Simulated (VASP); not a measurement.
# Gap, carriers and strain in TlBr, part 5 of 8

Aim: the gap of TlBr, the masses at its band edges and their response to strain. The start is a computed cell from the Materials Project.

VASP 6.6.1, plane waves and PAW; the level of theory is named at each step.

So far, least gap on mesh and path (eV): step 3 (bands on a dense mesh, LDA) 1.93; step 5 (bands with spin-orbit coupling, LDA, spin-orbit coupling) 1.75.

## Step 7: Dielectric tensor, Born charges and zone-centre modes (continued)

Level of this step: LDA; plane waves and PAW (Tl_d, Br) (VASP).

Born effective charge (e), principal values of the symmetric part by kind of site:

| atom | atoms with these values | low | middle | high | mean |
| --- | --- | --- | --- | --- | --- |
| Tl1 | 1 | 1.90 | 1.90 | 1.90 | 1.90 |
| Br2 | 1 | -1.90 | -1.90 | -1.90 | -1.90 |

In full for Br2:

```
-1.90  0.00  0.00
 0.00 -1.90  0.00
 0.00  0.00 -1.90
```

Lines of the infrared spectrum (strongest = 100):

| position (cm⁻¹) | lines merged | squared mode dipole, relative |
| --- | --- | --- |
| 40 | 3 | 100 |

Transverse limit, no LO-TO splitting. Modes at Γ, with each element's share of the kinetic energy:

| mode | frequency (cm⁻¹) | symmetry | IR | Tl % | Br % |
| --- | --- | --- | --- | --- | --- |
| 1 | -0.2 | acoustic | 2.1e-6 | 71 | 29 |
| 2 | -0.2 | acoustic | 2.1e-6 | 71 | 29 |
| 3 | -0.2 | acoustic | 2.1e-6 | 71 | 29 |
| 4 | 39.9 | T1u | 0.063 | 29 | 71 |
| 5 | 39.9 | T1u | 0.063 | 29 | 71 |
| 6 | 39.9 | T1u | 0.063 | 29 | 71 |

Displacements in mode 6 (39.9 cm⁻¹), the largest set to 1:
```
Tl1  0.00  0.00 -0.40
Br2  0.00  0.00  1.00
```

## Step 8: Bands on the mesh of the strain series

The unstrained gap is taken on the mesh of the strained cells, so that mesh errors cancel.

Input file INCAR:

```
SYSTEM = TlBr
PREC = Accurate
ENCUT = 400
EDIFF = 1E-06
NELM = 100
ISMEAR = 0
SIGMA = 0.02
LREAL = .FALSE.
ALGO = Normal
GGA = CA
NBANDS = 22
LORBIT = 11
LWAVE = .FALSE.
LCHARG = .FALSE.
KPAR = 4
ISIF = 2
```

Input file POSCAR:

```
TlBr
1.0
    0.0000000000      3.3420420000      3.3420420000
    3.3420420000      0.0000000000      3.3420420000
    3.3420420000      3.3420420000      0.0000000000
Tl Br
1 1
Direct
    0.0000000000      0.0000000000      0.0000000000
    0.5000000000      0.5000000000      0.5000000000
```

Input file KPOINTS:

```
Automatic mesh
0
Gamma
8 8 8
0 0 0
```

Input file KPOINTS_OPT:

```
Line mode
16
Line-mode
Reciprocal
  0.00000000   0.00000000   0.00000000 GAMMA
  0.50000000   0.00000000   0.50000000 X

  0.50000000   0.00000000   0.50000000 X
  0.50000000   0.25000000   0.75000000 W

  0.50000000   0.25000000   0.75000000 W
  0.37500000   0.37500000   0.75000000 K

  0.37500000   0.37500000   0.75000000 K
  0.00000000   0.00000000   0.00000000 GAMMA

  0.00000000   0.00000000   0.00000000 GAMMA
  0.50000000   0.50000000   0.50000000 L

  0.50000000   0.50000000   0.50000000 L
  0.62500000   0.25000000   0.62500000 U

  0.62500000   0.25000000   0.62500000 U
  0.50000000   0.25000000   0.75000000 W

  0.50000000   0.25000000   0.75000000 W
  0.50000000   0.50000000   0.50000000 L

  0.50000000   0.50000000   0.50000000 L
  0.37500000   0.37500000   0.75000000 K

  0.62500000   0.25000000   0.62500000 U
  0.50000000   0.00000000   0.50000000 X
```

The projector-augmented-wave data sets are Tl_d and Br (LDA family, release 64).

Launch:

```console
> mpirun -np 4 vasp_std
```

The program printed:

```text
[... set-up lines as in an earlier step ...]
 entering main loop
       N       E                     dE             d eps       ncg     rms          rms(c)
DAV:   1     0.874239047092E+02    0.87424E+02   -0.79482E+03  1308   0.623E+02
DAV:   2    -0.286123506837E+01   -0.90285E+02   -0.87375E+02  1544   0.169E+02
DAV:   3    -0.664181062055E+01   -0.37806E+01   -0.37631E+01  1596   0.293E+01
DAV:   4    -0.666986691517E+01   -0.28056E-01   -0.28054E-01  1408   0.299E+00
DAV:   5    -0.667022811398E+01   -0.36120E-03   -0.36120E-03  1598   0.337E-01    0.275E+00
DAV:   6    -0.647031329901E+01    0.19991E+00   -0.28608E-01  1396   0.208E+00    0.158E+00
DAV:   7    -0.645324498121E+01    0.17068E-01   -0.83241E-02  1504   0.937E-01    0.845E-01
DAV:   8    -0.645239753633E+01    0.84744E-03   -0.13935E-02  1450   0.546E-01    0.248E-01
DAV:   9    -0.645162280011E+01    0.77474E-03   -0.20804E-03  1402   0.186E-01    0.761E-02
DAV:  10    -0.645167580995E+01   -0.53010E-04   -0.17723E-04  1498   0.531E-02    0.977E-03
DAV:  11    -0.645167700896E+01   -0.11990E-05   -0.45529E-06  1492   0.907E-03    0.958E-03
DAV:  12    -0.645167727811E+01   -0.26914E-06   -0.72357E-07  1232   0.392E-03
   1 F= -.64516773E+01 E0= -.64516773E+01  d E =-.437507E-22
 Start KPOINTS_OPT (optional k-point list driver)
k-point batch [1-29\160]
       N       E                     dE             ncg
DAV:   1    -0.105659640845E+04   -0.12379E+05     1324
DAV:   2    -0.353194429063E+04   -0.24753E+04     1570
DAV:   3    -0.362901356542E+04   -0.97069E+02     1594
DAV:   4    -0.362974618395E+04   -0.73262E+00     1412
DAV:   5    -0.362975611065E+04   -0.99267E-02     1616
DAV:   6    -0.362975634117E+04   -0.23052E-03     1480
DAV:   7    -0.362975634805E+04   -0.68797E-05     1608
DAV:   8    -0.362975634822E+04   -0.16870E-06     1020
[...]
k-point batch [146-160\160]
       N       E                     dE             ncg
DAV:   1     0.629305280669E+04   -0.90818E+04      724
DAV:   2     0.511074161649E+04   -0.11823E+04      804
DAV:   3     0.506586527126E+04   -0.44876E+02      826
DAV:   4     0.506552889270E+04   -0.33638E+00      716
DAV:   5     0.506552424142E+04   -0.46513E-02      902
DAV:   6     0.506552414614E+04   -0.95278E-04      736
DAV:   7     0.506552414326E+04   -0.28781E-05      908
DAV:   8     0.506552414319E+04   -0.71864E-07      506
```

Wall time 38 s (4 MPI ranks of AMD EPYC 7R43, shared host); peak memory 0.62 GiB; 2.5 min of CPU time.

OUTCAR, selected parts (step 8):

```text
   k-points           NKPTS =     29   k-points in BZ     NKDIM =     29   number of bands    NBANDS=     22

   NELECT =      20.0000    total number of electrons

 E-fermi :   1.2518

 k-point     2 :       0.1250    0.0000    0.0000
  band No.  band energies     occupation
    ...
      6      -8.8505      2.00000
      7      -3.3498      2.00000
      8      -0.4563      2.00000
      9      -0.4563      2.00000
     10      -0.2450      2.00000
     11       6.0768      0.00000
     12       6.6860      0.00000
     13       6.6860      0.00000
     14       8.8577      0.00000
     15       9.3726      0.00000
    ...

  Total       -1.1048531     -1.1048531     -1.1048531      0.0000000      0.0000000      0.0000000
  in kB      -23.7109748    -23.7109748    -23.7109748      0.0000000      0.0000000      0.0000000
  external PRESSURE =     -23.7109748 kB  Pullay stress =       0.0000000 kB

 POSITION                                       TOTAL-FORCE (eV/Angst)
 -----------------------------------------------------------------------------------
      0.00000      0.00000      0.00000        -0.000000      0.000000      0.000000
      3.34204      3.34204      3.34204         0.000000     -0.000000     -0.000000
 -----------------------------------------------------------------------------------
    total drift:                                0.000000     -0.000000     -0.000000

  FREE ENERGIE OF THE ION-ELECTRON SYSTEM (eV)
  ---------------------------------------------------
  free  energy   TOTEN  =        -6.4516772781 eV

  energy  without entropy=       -6.4516772781  energy(sigma->0) =       -6.45167728

[... 10 parts as in an earlier step ...]

[... 6 further parts left out ...]
```

This step gave:

```yaml
scf_cycles: 12
bands: 22
irreducible_k_points: 29
free_energy_toten: -6.452 eV
fermi_energy: 1.252 eV
pressure: -2.371 GPa
least_gap_on_mesh_and_path: 1.930 eV
least_direct_gap_on_mesh_and_path: 1.930 eV
```

The electronic bands at the labelled points (eV, zero at the valence-band top; v1 is the highest filled band, c1 the lowest empty one):

| point | v4 | v3 | v2 | v1 | c1 | c2 | c3 | c4 |
| --- | --- | --- | --- | --- | --- | --- | --- | --- |
| Γ | -4.30 | -1.60 | -1.60 | -1.60 | 6.02 | 6.02 | 6.02 | 7.96 |
| 0.47 of the way | -4.64 | -1.84 | -1.84 | -0.95 | 3.46 | 5.58 | 5.58 | 6.44 |
| X | -3.97 | -3.01 | -2.15 | -2.15 | 5.03 | 5.62 | 5.78 | 5.78 |
| 0.53 of the way | -4.28 | -2.88 | -2.30 | -1.43 | 4.59 | 4.95 | 5.00 | 7.07 |
| W | -4.45 | -2.60 | -2.60 | -0.83 | 3.70 | 4.86 | 4.86 | 8.76 |
| 0.47 of the way | -4.48 | -2.72 | -2.29 | -1.01 | 3.82 | 4.88 | 4.88 | 7.83 |
| K | -4.51 | -2.78 | -1.89 | -1.36 | 3.95 | 4.89 | 4.98 | 7.24 |
| 0.47 of the way | -4.88 | -2.02 | -1.41 | -0.49 | 2.89 | 4.31 | 4.94 | 8.60 |
| Γ | -4.30 | -1.60 | -1.60 | -1.60 | 6.02 | 6.02 | 6.02 | 7.96 |
| 0.47 of the way | -4.77 | -1.53 | -1.53 | -0.92 | 3.69 | 4.88 | 4.88 | 7.67 |
| L | -5.21 | -1.44 | -1.44 | 0.00 | 1.93 | 3.99 | 3.99 | 8.62 |
| 0.47 of the way | -5.02 | -1.98 | -1.59 | -0.54 | 2.64 | 4.30 | 4.46 | 8.54 |
| U | -4.51 | -2.78 | -1.89 | -1.36 | 3.95 | 4.89 | 4.98 | 7.24 |
| 0.47 of the way | -4.49 | -2.74 | -2.23 | -1.06 | 3.85 | 4.88 | 4.89 | 7.71 |
| W | -4.45 | -2.60 | -2.60 | -0.83 | 3.70 | 4.86 | 4.86 | 8.76 |
| 0.47 of the way | -4.88 | -2.16 | -1.88 | -0.66 | 2.96 | 4.51 | 4.62 | 8.73 |
| L | -5.21 | -1.44 | -1.44 | 0.00 | 1.93 | 3.99 | 3.99 | 8.62 |
| 0.47 of the way | -5.02 | -1.98 | -1.59 | -0.54 | 2.64 | 4.30 | 4.46 | 8.54 |
| K | -4.51 | -2.78 | -1.89 | -1.36 | 3.95 | 4.89 | 4.98 | 7.24 |
| jump to U | -4.51 | -2.78 | -1.89 | -1.36 | 3.95 | 4.89 | 4.98 | 7.24 |
| 0.53 of the way | -4.14 | -2.96 | -2.09 | -1.92 | 4.97 | 5.00 | 5.56 | 6.31 |
| X | -3.97 | -3.01 | -2.15 | -2.15 | 5.03 | 5.62 | 5.78 | 5.78 |

Of the projections kept (Tl, Br), the largest for each band there; the rest of the weight can lie on other orbitals:

| point | v4 | v3 | v2 | v1 | c1 | c2 | c3 | c4 |
| --- | --- | --- | --- | --- | --- | --- | --- | --- |
| Γ | Tl 0.89 | Br 0.97 | Br 0.97 | Br 0.97 | Tl 0.90 | Tl 0.90 | Tl 0.90 | Br 0.57 |
| X | Tl 0.98 | Br 0.88 | Br 0.93 | Br 0.93 | Br 0.61 | Tl 0.54 | Tl 0.67 | Tl 0.67 |
| W | Tl 0.87 | Br 0.90 | Br 0.90 | Br 0.78 | Tl 0.88 | Br 0.56 | Br 0.56 | Tl 0.72 |
| K | Tl 0.85 | Br 0.89 | Br 0.94 | Br 0.69 | Tl 0.60 | Br 0.59 | Tl 0.73 | Tl 0.69 |
| Γ | Tl 0.89 | Br 0.97 | Br 0.97 | Br 0.97 | Tl 0.90 | Tl 0.90 | Tl 0.90 | Br 0.57 |
| L | Tl 0.77 | Br 0.97 | Br 0.97 | Br 0.63 | Tl 0.78 | Tl 0.91 | Tl 0.91 | Br 0.58 |

The electronic bands as a text plot (rows in eV, shown from -5.2 to 7.9 only):

```
    7.7 |++         +  + +      ++ ++++       + +           ++
    7.1 |  +            +                      +              +
    6.6 |   +      +                                           +
    6.0 |++  ++++++              +++                            +
    5.5 |  ++++++++           +++  ++                         +++
    4.9 | +     +++++++++++++++++   +++      ++++++++       +++++
    4.4 |  +   +    +     ++++         ++  +++       +++ ++++ +
    3.8 |   + +      +++++     +     +   +++  +++++    +++   +
    3.3 |    +            +   +       +      +     ++       +
    2.7 |                  +++         +    +        +     +
    2.2 |                               ++++          +++++
    1.6 |
    1.1 |
    0.5 |
    0.0 |                               ****           ***
   -0.6 |                  ****       **    *     *****   **
   -1.1 | *****     *******    **   **       *****          **
   -1.7 |*****     *     ***********************     ***********
   -2.2 |     *******  **  ***              **  ** ***     ** ***
   -2.7 |       ***********                   ******         ****
   -3.3 |
   -3.8 |        **                                             *
   -4.4 |********  *******     ******         ******         ***
   -4.9 |                 *****      *********      *********
         Γ       X    W  K        Γ      L     U  W     L   K|U X
```

The path shows a direct gap of 1.93 eV (valence top at L, conduction bottom at L).

## Step 9: Strained cell, atoms relaxed, strain hydrostatic -0.5 %

Strain can move atoms inside the cell where symmetry leaves them free, so a relaxation comes before the gap is read.

Edit INCAR of step 8 so:

```diff
@@ -10,3 +10,3 @@
 GGA = CA
-NBANDS = 22
+NBANDS = 16
 LORBIT = 11
@@ -15,2 +15,5 @@
 KPAR = 4
+IBRION = 2
+NSW = 30
 ISIF = 2
+EDIFFG = -0.003
```

Input file POSCAR:

```
TlBr
1.0
    0.0000000000      3.3253317900      3.3253317900
    3.3253317900      0.0000000000      3.3253317900
    3.3253317900      3.3253317900      0.0000000000
Tl Br
1 1
Direct
    0.0000000000      0.0000000000      0.0000000000
    0.5000000000      0.5000000000      0.5000000000
```

KPOINTS is that of step 8.

Launch:

```console
> mpirun -np 4 vasp_std
```

The program printed:

```text
[... set-up lines as in an earlier step ...]
 entering main loop
       N       E                     dE             d eps       ncg     rms          rms(c)
DAV:   1     0.823431314543E+02    0.82343E+02   -0.83899E+03   984   0.855E+02
DAV:   2    -0.329596295474E+01   -0.85639E+02   -0.83411E+02  1152   0.198E+02
DAV:   3    -0.665426674125E+01   -0.33583E+01   -0.33518E+01  1096   0.354E+01
DAV:   4    -0.667609549759E+01   -0.21829E-01   -0.21828E-01  1280   0.332E+00
DAV:   5    -0.667633217746E+01   -0.23668E-03   -0.23668E-03  1120   0.326E-01    0.284E+00
DAV:   6    -0.648475277675E+01    0.19158E+00   -0.38819E-01  1048   0.282E+00    0.169E+00
DAV:   7    -0.646804044880E+01    0.16712E-01   -0.90277E-02  1096   0.123E+00    0.825E-01
DAV:   8    -0.646718305101E+01    0.85740E-03   -0.11125E-02  1144   0.664E-01    0.149E-01
DAV:   9    -0.646689322194E+01    0.28983E-03   -0.15278E-03  1104   0.198E-01    0.573E-02
DAV:  10    -0.646693966092E+01   -0.46439E-04   -0.10832E-04  1104   0.558E-02    0.999E-03
DAV:  11    -0.646694201503E+01   -0.23541E-05   -0.40750E-06  1280   0.108E-02    0.787E-03
DAV:  12    -0.646694203718E+01   -0.22147E-07   -0.11654E-06   848   0.827E-03
   1 F= -.64669420E+01 E0= -.64669420E+01  d E =-.646694E+01
 curvature:   0.00 expect dE= 0.000E+00 dE for cont linesearch  0.000E+00
 trial: gam= 0.00000 g(F)=  0.209E-63 g(S)=  0.000E+00 ort = 0.000E+00 (trialstep = 0.100E+01)
 search vector abs. value=  0.100E-09
 reached required accuracy - stopping structural energy minimisation
```

Elapsed: 8.4 s, on 4 MPI ranks; peak memory 0.53 GiB; 30 s of CPU time.

OUTCAR, selected parts (step 9):

```text
   ENCUT  =  400.0 eV  29.40 Ry    5.42 a.u.   7.67  7.67  7.67*2*pi/ulx,y,z

   NELECT =      20.0000    total number of electrons

 E-fermi :   1.4182

 k-point     1 :       0.0000    0.0000    0.0000
  band No.  band energies     occupation
    ...
      6      -8.7292      2.00000
      7      -3.0571      2.00000
      8      -0.3975      2.00000
      9      -0.3975      2.00000
     10      -0.3975      2.00000
     11       7.3207      0.00000
     12       7.3207      0.00000
     13       7.3207      0.00000
     14       9.2075      0.00000
     15       9.2075      0.00000
    ...

  Total       -0.9891698     -0.9891698     -0.9891698      0.0000000      0.0000000     -0.0000000
  in kB      -21.5499603    -21.5499603    -21.5499603      0.0000000      0.0000000     -0.0000000
  external PRESSURE =     -21.5499603 kB  Pullay stress =       0.0000000 kB

 POSITION                                       TOTAL-FORCE (eV/Angst)
 -----------------------------------------------------------------------------------
      0.00000      0.00000      0.00000         0.000000      0.000000     -0.000000
      3.32533      3.32533      3.32533        -0.000000     -0.000000      0.000000
 -----------------------------------------------------------------------------------
    total drift:                                0.000000     -0.000000     -0.000000

  FREE ENERGIE OF THE ION-ELECTRON SYSTEM (eV)
  ---------------------------------------------------
  free  energy   TOTEN  =        -6.4669420372 eV

  energy  without entropy=       -6.4669420372  energy(sigma->0) =       -6.46694204

[... 5 parts as in an earlier step ...]

[... 12 further parts left out ...]
```

CONTCAR:

```
TlBr
   1.00000000000000
     0.0000000000000000    3.3253317899999999    3.3253317899999999
     3.3253317899999999    0.0000000000000000    3.3253317899999999
     3.3253317899999999    3.3253317899999999    0.0000000000000000
  Tl              Br
     1     1
Direct
     0.0000000000000000    0.0000000000000000    0.0000000000000000
     0.5000000000000000    0.5000000000000000    0.5000000000000000
```

The forces vanish from the start, and no atom moves.

This step gave:

- bands: 16
- free energy (TOTEN): -6.467 eV
- Fermi energy: 1.418 eV
- pressure: -2.155 GPa
- gap on the k-mesh: 1.878 eV
- least direct gap on the k-mesh: 1.878 eV

(Continued in part 6 of 8.)

[Lines on the potential files, build, host, timing and source positions are cut from VASP's logs without a mark.]

[Logs are printed without paths, hosts, clocks, repeated set-up lines and the standing remarks that a program may print on its own settings, such as how far it seeks lower states.]

[Hosts, paths, dates, database ids (printed as entryN), source tags and the programs' standing remarks are cut or masked in the printed files.]

[In band tables of VASP the shares of atoms and orbitals are scaled to a sum of 1 inside the atoms' spheres.]
